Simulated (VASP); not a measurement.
# Ta4Re4H (Cmmm) in VASP: single point with r2SCAN

Aim: the single point of Ta4Re4H with r2SCAN.

Everything below comes from runs of VASP 6.6.1. Logs are shortened: lines on timing, memory, paths and dates and some standing lists are left out, and cuts for length are marked.

### Step 1. The cell of the first run

It takes space group Cmmm (No. 65, orthorhombic). The conventional cell has a = 6.557 Å, b = 9.132 Å, c = 4.409 Å, α = 90.00°, β = 90.00°, γ = 90.00°. Ta (site symmetry mmm) has 2 H at 2.20 Å and 4 Ta at 2.81 Å and 4 Re at 2.87 Å within 2.9 Å. Ta (site symmetry 2/m) has 8 Re at 2.75 to 3.18 Å and 6 Ta at 2.81 to 3.28 Å and 4 H at 3.57 Å within 3.6 Å. Within 3.5 Å of Ta (site symmetry mmm) lie 8 Re at 2.64 to 3.20 Å and 6 Ta at 2.81 to 3.28 Å. Re (site symmetry 2mm) has 1 H at 1.83 Å within 2.4 Å. Within 3.0 Å of Re (site symmetry m2m) lie 1 H at 2.25 Å and 4 Re at 2.73 to 2.90 Å and 4 Ta at 2.75 Å. H (site symmetry mmm) has 4 Re at 1.83 to 2.25 Å and 2 Ta at 2.20 Å within 2.4 Å.

### Step 2. Single point, r2SCAN

Input file POSCAR:

```
Ta4Re4H
1.0
    3.2785479395     -4.5661382469      0.0000000000
    3.2785479395      4.5661382469      0.0000000000
    0.0000000000      0.0000000000      4.4094338851
Ta Re H
4 4 1
Direct
    0.2500000000      0.2500000000      0.5000000000
    0.2500000000      0.7500000000      0.5000000000
    0.7500000000      0.2500000000      0.5000000000
    0.7500000000      0.7500000000      0.5000000000
   -0.0295193745     -0.0295193745      0.0000000000
    0.0036757002      0.4963242998      0.0000000000
    0.4963242998      0.0036757002      0.0000000000
    0.5295193745      0.5295193745      0.0000000000
    0.2500000000      0.2500000000      0.0000000000
```

Input file INCAR.step1:

```
  ALGO = Normal
  EDIFF = 1E-5
  ENCUT = 660
  GGA = PE
  GGA_COMPAT = F
  ISMEAR = 0
  LASPH = T
  LCHARG = F
  LREAL = F
  LWAVE = T
  NBANDS = 46
  NELM = 120
  PREC = Accurate
  SIGMA = 0.1
```

Input file INCAR.step2:

```
  ALGO = Normal
  EDIFF = 1E-6
  ENCUT = 660
  GGA_COMPAT = F
  ISIF = 2
  ISMEAR = 0
  ISTART = 1
  LASPH = T
  LCHARG = F
  LMIXTAU = T
  LREAL = F
  LWAVE = F
  METAGGA = R2SCAN
  NBANDS = 46
  NELM = 120
  PREC = Accurate
  SIGMA = 0.1
```

Input file KPOINTS:

```
k-points
0
Gamma
  6 6 8
```

Potentials or basis: VASP PAW PBE potentials, release 64 (Ta_pv, Re, H).

Launch:

```sh
> cat potpaw_PBE.64/Ta_pv/POTCAR potpaw_PBE.64/Re/POTCAR potpaw_PBE.64/H/POTCAR > POTCAR
> cp INCAR.step1 INCAR
> mpirun -np 1 vasp_std > vasp.out
> cp INCAR.step2 INCAR
> mpirun -np 1 vasp_std > vasp.out
```

OUTCAR:

```text
EDIFF = 1E-6
   ENCUT = 660
   ISIF = 2
   ISMEAR = 0
   ISTART = 1
   LASPH = T
   LREAL = F
   METAGGA = R2SCAN
   NELM = 120
   PREC = Accurate

 ion  position               nearest neighbor table
   1  0.250  0.250  0.500-   9 2.20   9 2.20   2 2.81   3 2.81   2 2.81   3 2.81   8 2.87   8 2.87
                             5 2.87   5 2.87   7 3.15   6 3.15   6 3.15   7 3.15   4 3.28   4 3.28
   2  0.250  0.750  0.500-   6 2.75   7 2.75   6 2.75   7 2.75   1 2.81   4 2.81   1 2.81   4 2.81
                             8 3.18   8 3.18   5 3.18   5 3.18   3 3.28   3 3.28
   3  0.750  0.250  0.500-   6 2.75   7 2.75   6 2.75   7 2.75   1 2.81   4 2.81   4 2.81   1 2.81
                             8 3.18   8 3.18   5 3.18   5 3.18   2 3.28   2 3.28
   4  0.750  0.750  0.500-   5 2.64   8 2.64   5 2.64   8 2.64   2 2.81   3 2.81   3 2.81   2 2.81
                             7 3.20   6 3.20   7 3.20   6 3.20   1 3.28   1 3.28
   5  0.970  0.970  0.000-   9 1.83   4 2.64   4 2.64   6 2.73   7 2.73   1 2.87   1 2.87   8 2.89
                             7 2.90   6 2.90   3 3.18   2 3.18   3 3.18   2 3.18
   6  0.004  0.496  0.000-   5 2.73   8 2.73   2 2.75   3 2.75   2 2.75   3 2.75   8 2.90   5 2.90
                             1 3.15   1 3.15   4 3.20   4 3.20   7 3.28   7 3.28
   7  0.496  0.004  0.000-   5 2.73   8 2.73   2 2.75   3 2.75   2 2.75   3 2.75   8 2.90   5 2.90
                             1 3.15   1 3.15   4 3.20   4 3.20   6 3.28   6 3.28
   8  0.530  0.530  0.000-   9 1.83   4 2.64   4 2.64   6 2.73   7 2.73   1 2.87   1 2.87   5 2.89
                             7 2.90   6 2.90   3 3.18   2 3.18   3 3.18   2 3.18
   9  0.250  0.250  0.000-   5 1.83   8 1.83   1 2.20   1 2.20

  LATTYP: Found a base centered orthorhombic cell.
 ALAT       =     6.5570958790
 B/A-ratio  =     1.3927318835
 C/A-ratio  =     0.6724675018

  Lattice vectors:

 A1 = (   3.2785479395,  -4.5661382469,   0.0000000000)
 A2 = (   3.2785479395,   4.5661382469,   0.0000000000)
 A3 = (   0.0000000000,   0.0000000000,   4.4094338851)

Analysis of symmetry for initial positions (statically):
=====================================================================
 Subroutine PRICEL returns:
 Original cell was already a primitive cell.

 Routine SETGRP: Setting up the symmetry group for a
 base centered orthorhombic supercell.

 Subroutine GETGRP returns: Found  8 space group operations
 (whereof  4 operations were pure point group operations)
 out of a pool of  8 trial point group operations.

The static configuration has the point symmetry C_2v.
 The point group associated with its full space group is D_2h.

Analysis of symmetry for dynamics (positions and initial velocities):
=====================================================================
 Subroutine PRICEL returns:
 Original cell was already a primitive cell.

 Routine SETGRP: Setting up the symmetry group for a
 base centered orthorhombic supercell.

 Subroutine GETGRP returns: Found  8 space group operations
 (whereof  4 operations were pure point group operations)
 out of a pool of  8 trial point group operations.

The dynamic configuration has the point symmetry C_2v.
 The point group associated with its full space group is D_2h.

 Subroutine INISYM returns: Found  8 space group operations
 (whereof  4 operations are pure point group operations),
 and found     1 'primitive' translations

----------------------------------------------------------------------------------------

                                     Primitive cell

  volume of cell :     132.0211

  direct lattice vectors                    reciprocal lattice vectors
     3.278547940 -4.566138247  0.000000000     0.152506539 -0.109501722  0.000000000
     3.278547940  4.566138247  0.000000000     0.152506539  0.109501722  0.000000000
     0.000000000  0.000000000  4.409433885     0.000000000  0.000000000  0.226786482

  length of vectors
     5.621253871  5.621253871  4.409433885     0.187746828  0.187746828  0.226786482

  position of ions in fractional coordinates (direct lattice)
     0.250000000  0.250000000  0.500000000
     0.250000000  0.750000000  0.500000000
     0.750000000  0.250000000  0.500000000
     0.750000000  0.750000000  0.500000000
     0.970480626  0.970480626  0.000000000
     0.003675700  0.496324300  0.000000000
     0.496324300  0.003675700  0.000000000
     0.529519374  0.529519374  0.000000000
     0.250000000  0.250000000  0.000000000

  ion indices of the primitive-cell ions
   primitive index   ion index
                 1           1
                 2           2
                 3           3
                 4           4
                 5           5
                 6           6
                 7           7
                 8           8
                 9           9

----------------------------------------------------------------------------------------

 KPOINTS: k-points

Automatic generation of k-mesh.
 Grid dimensions read from file:
 generate k-points for:    6    6    8

 Generating k-lattice:

  Cartesian coordinates                     Fractional coordinates (reciprocal lattice)
     0.025417757 -0.018250287  0.000000000     0.166666667  0.000000000  0.000000000
     0.025417757  0.018250287  0.000000000     0.000000000  0.166666667  0.000000000
     0.000000000  0.000000000  0.028348310     0.000000000  0.000000000  0.125000000

  Length of vectors
     0.031291138  0.031291138  0.028348310

  Shift w.r.t. Gamma in fractional coordinates (k-lattice)
     0.000000000  0.000000000  0.000000000

 Subroutine IBZKPT returns following result:
 ===========================================

 Found     65 irreducible k-points:

 Following reciprocal coordinates:
            Coordinates               Weight
  0.000000  0.000000  0.000000      1.000000
  0.166667 -0.000000  0.000000      4.000000
  0.333333 -0.000000  0.000000      4.000000
  0.500000 -0.000000  0.000000      2.000000
  0.166667  0.166667  0.000000      2.000000
  0.333333  0.166667  0.000000      4.000000
[... 16 lines left out ...]
  0.333333  0.333333  0.125000      4.000000
  0.500000  0.333333  0.125000      8.000000
 [... further k-points ...]
   k-points           NKPTS =     65   k-points in BZ     NKDIM =     65   number of bands    NBANDS=     46
   number of dos      NEDOS =    301   number of ions     NIONS =      9
   total plane-waves  NPLWV =  92160
   dimension x,y,z NGX =    48 NGY =   48 NGZ =   40
   dimension x,y,z NGXF=    96 NGYF=   96 NGZF=   80
   ions per type =               4   4   1
   NGX,Y,Z   is equivalent  to a cutoff of  14.20, 14.20, 15.08 a.u.
   NGXF,Y,Z  is equivalent  to a cutoff of  28.39, 28.39, 30.16 a.u.
 SYSTEM =  unknown system
   PREC   = accura    normal or accurate (medium, high low for compatibility)
   ISTART =      1    job   : 0-new  1-cont  2-samecut
   ICHARG =      0    charge: 1-file 2-atom 10-const
   ISPIN  =      1    spin polarized calculation?
   LNONCOLLINEAR =      F non collinear calculations
   LSORBIT =      F    spin-orbit coupling
   LASPH  =      T    aspherical Exc in radial PAW
   ENCUT  =  660.0 eV  48.51 Ry    6.96 a.u.  11.78 11.78  9.24*2*pi/ulx,y,z
   NELM   =    120;   NELMIN=  2; NELMDL=  0     # of ELM steps
   EDIFF  = 0.1E-05   stopping-criterion for ELM
   LREAL  =      F    real-space projection
   EDIFFG = 0.1E-04   stopping-criterion for IOM
   NSW    =      0    number of steps for IOM
   IBRION =     -1    ionic relax: 0-MD 1-quasi-New 2-CG
   NFREE  =      0    steps in history (QN), initial steepest desc. (CG)
   ISIF   =      2    stress and relaxation
   ISYM   =      2    0-nonsym 1-usesym 2-fastsym
   POTIM  = 0.5000    time-step for ionic-motion
   TEBEG  =    0.0;   TEEND  =   0.0 temperature during run
   PSTRESS=    0.0 pullay stress
   NELECT =      73.0000    total number of electrons
   NUPDOWN=      -1.0000    fix difference up-down
   EMIN   =  10.00;   EMAX   =-10.00  energy-range for DOS
   EFERMI =   0.00;   METHOD = LEGACY
   ISMEAR =     0;   SIGMA  =   0.10  broadening in eV -4-tet -1-fermi 0-gaus
   EFERMI_NEDOS =   21; number of points for ismear=-14 and -15
   IALGO  =     38    algorithm
   IMIX   =      4    mixing-type and parameters
     AMIX     =   0.40;   BMIX     =  1.00
     AMIX_MAG =   1.60;   BMIX_MAG =  1.00
  volume/ion in A,a.u.               =      14.67        98.99
  Fermi-wavevector in a.u.,A,eV,Ry     =   1.343697  2.539219 24.565609  1.805521
  Thomas-Fermi vector in A             =   2.471750
   LORBIT       =      0    0 simple, 1 ext, 2 COOP (PROOUT), +10 PAW based schemes
   METAGGA = R2SCAN    functional components
   LHFCALC =     F    Hartree Fock is set to
   AEXX    =    0.0000 exact exchange contribution
   IVDW    =     0    specifies the selected vdW correction
   LEPSILON=     F    determine dielectric tensor
   LRPA    =     F    only Hartree local field effects (RPA)
 non-spin polarized calculation
 Gauss-broadening in eV      SIGMA  =   0.10
  energy-cutoff  :      660.00
  volume of cell :      132.02
 maximum number of plane-waves:      5110
   NGX = 23   NGY = 23   NGZ = 19

 number of electron      73.0000007 magnetization

 Free energy of the ion-electron system (eV)
  ---------------------------------------------------
  ext. energy  EPLUGINS =         0.00000000
  ---------------------------------------------------
  free energy    TOTEN  =      -408.79300341 eV

  energy without entropy =     -408.77693090  energy(sigma->0) =     -408.78496715

 E-fermi :   6.9661     XC(G=0): -14.3507

 val. band max:        6.9551445615   @ k =   0.3333   0.3333   0.3750
 cond. band min:       6.9742494610   @ k =  -0.3333   0.3333   0.0000
 fundamental gap:      0.0191048996
 Fermi energy:         6.9660565939

 k-point     1 :       0.0000    0.0000    0.0000
  band No.  band energies     occupation
      1     -29.0765      2.00000
      2     -29.0034      2.00000
      3     -28.9872      2.00000
      4     -28.7301      2.00000
      5     -28.5490      2.00000
      6     -28.4875      2.00000
[... 38 lines left out ...]
     45      10.3297      0.00000
     46      10.4190      0.00000

 k-point     2 :       0.1667   -0.0000    0.0000
  band No.  band energies     occupation
      1     -29.0431      2.00000
      2     -28.9737      2.00000
      3     -28.9345      2.00000
      4     -28.7275      2.00000
      5     -28.5471      2.00000
      6     -28.4860      2.00000
[... 38 lines left out ...]
     45      10.4122      0.00000
     46      10.4327      0.00000

 k-point     3 :       0.3333   -0.0000    0.0000
  band No.  band energies     occupation
      1     -28.9916      2.00000
      2     -28.9104      2.00000
      3     -28.7656      2.00000
      4     -28.7219      2.00000
      5     -28.5113      2.00000
      6     -28.4868      2.00000
[... 38 lines left out ...]
     45      10.1523      0.00000
     46      10.3197      0.00000

 k-point     4 :       0.5000   -0.0000    0.0000
  band No.  band energies     occupation
      1     -28.9689      2.00000
      2     -28.8794      2.00000
      3     -28.7190      2.00000
      4     -28.5678      2.00000
      5     -28.4885      2.00000
      6     -28.4614      2.00000
[... 920 lines left out ...]
     45      10.2363      0.00000
     46      10.5715      0.00000

 k-point    23 :       0.3333    0.3333    0.1250
  band No.  band energies     occupation
      1     -28.7784      2.00000
      2     -28.7158      2.00000
      3     -28.6982      2.00000
      4     -28.6616      2.00000
      5     -28.6021      2.00000
      6     -28.4722      2.00000
[... 38 lines left out ...]
     45       9.2435      0.00000
     46       9.8908      0.00000

 k-point    24 :       0.5000    0.3333    0.1250
  band No.  band energies     occupation
      1     -28.7533      2.00000
      2     -28.7128      2.00000
      3     -28.6589      2.00000
      4     -28.5723      2.00000
      5     -28.4943      2.00000
      6     -28.4710      2.00000
[... 38 lines left out ...]
     45       8.9913      0.00000
     46       9.2052      0.00000

 [... further k-points ...]
[... 5 lines left out ...]
  --------------------------------------------------------------------------------------
  -------------------------------------------------------------------------------------
  Total        0.5912660      0.5034320      0.4770591      0.0000000      0.0000000      0.0000000
  in kB        7.1754651      6.1095326      5.7894770      0.0000000      0.0000000      0.0000000
  external PRESSURE =       6.3581583 kB  Pullay stress =       0.0000000 kB

 VOLUME and BASIS-vectors are now :
 -----------------------------------------------------------------------------
  energy-cutoff  :      660.00
  volume of cell :      132.02
      direct lattice vectors                 reciprocal lattice vectors
     3.278547940 -4.566138247  0.000000000     0.152506539 -0.109501722  0.000000000
     3.278547940  4.566138247  0.000000000     0.152506539  0.109501722  0.000000000
     0.000000000  0.000000000  4.409433885     0.000000000  0.000000000  0.226786482

 POSITION                                       TOTAL-FORCE (eV/Angst)
 -----------------------------------------------------------------------------------
      1.63927      0.00000      2.20472         0.000000      0.000000      0.000000
      3.27855      2.28307      2.20472         0.000000      0.000000      0.000000
      3.27855     -2.28307      2.20472         0.000000      0.000000      0.000000
      4.91782      0.00000      2.20472         0.000000      0.000000      0.000000
      6.36353      0.00000      0.00000        -0.061019      0.000000      0.000000
      1.63927      2.24950      0.00000         0.000000      0.033481      0.000000
      1.63927     -2.24950      0.00000         0.000000     -0.033481      0.000000
      3.47211      0.00000      0.00000         0.061019      0.000000      0.000000
      1.63927      0.00000      0.00000         0.000000      0.000000      0.000000
 -----------------------------------------------------------------------------------
    total drift:                                0.000000     -0.000000     -0.000000

  FREE ENERGIE OF THE ION-ELECTRON SYSTEM (eV)
  ---------------------------------------------------
  free  energy   TOTEN  =      -408.7930034067 eV

  energy  without entropy=     -408.7769309010  energy(sigma->0) =     -408.78496715
```

It took 60 min on 1 thread of Oxide Virtual Turin-like, shared host; peak memory 0.62 GiB.

Results:

```
Free energy            : -408.7930 eV
Pressure               : 0.6 GPa
Largest force          : 0.061 eV/Å
Band gap on the k mesh : zero (an odd number of electrons rules out a gap without spin polarisation)
```

Forces on the atoms (eV/Å):
```
Ta   0.000  0.000  0.000
Ta   0.000  0.000  0.000
Ta   0.000  0.000  0.000
Ta   0.000  0.000  0.000
Re  -0.061  0.000  0.000
Re   0.000  0.033  0.000
Re   0.000 -0.033  0.000
Re   0.061  0.000  0.000
H    0.000  0.000  0.000
```

Caveat: the PAW data sets were made with another functional, which shifts forces and pressure a little; spin-orbit coupling is left out, which moves the levels of the heavy elements.
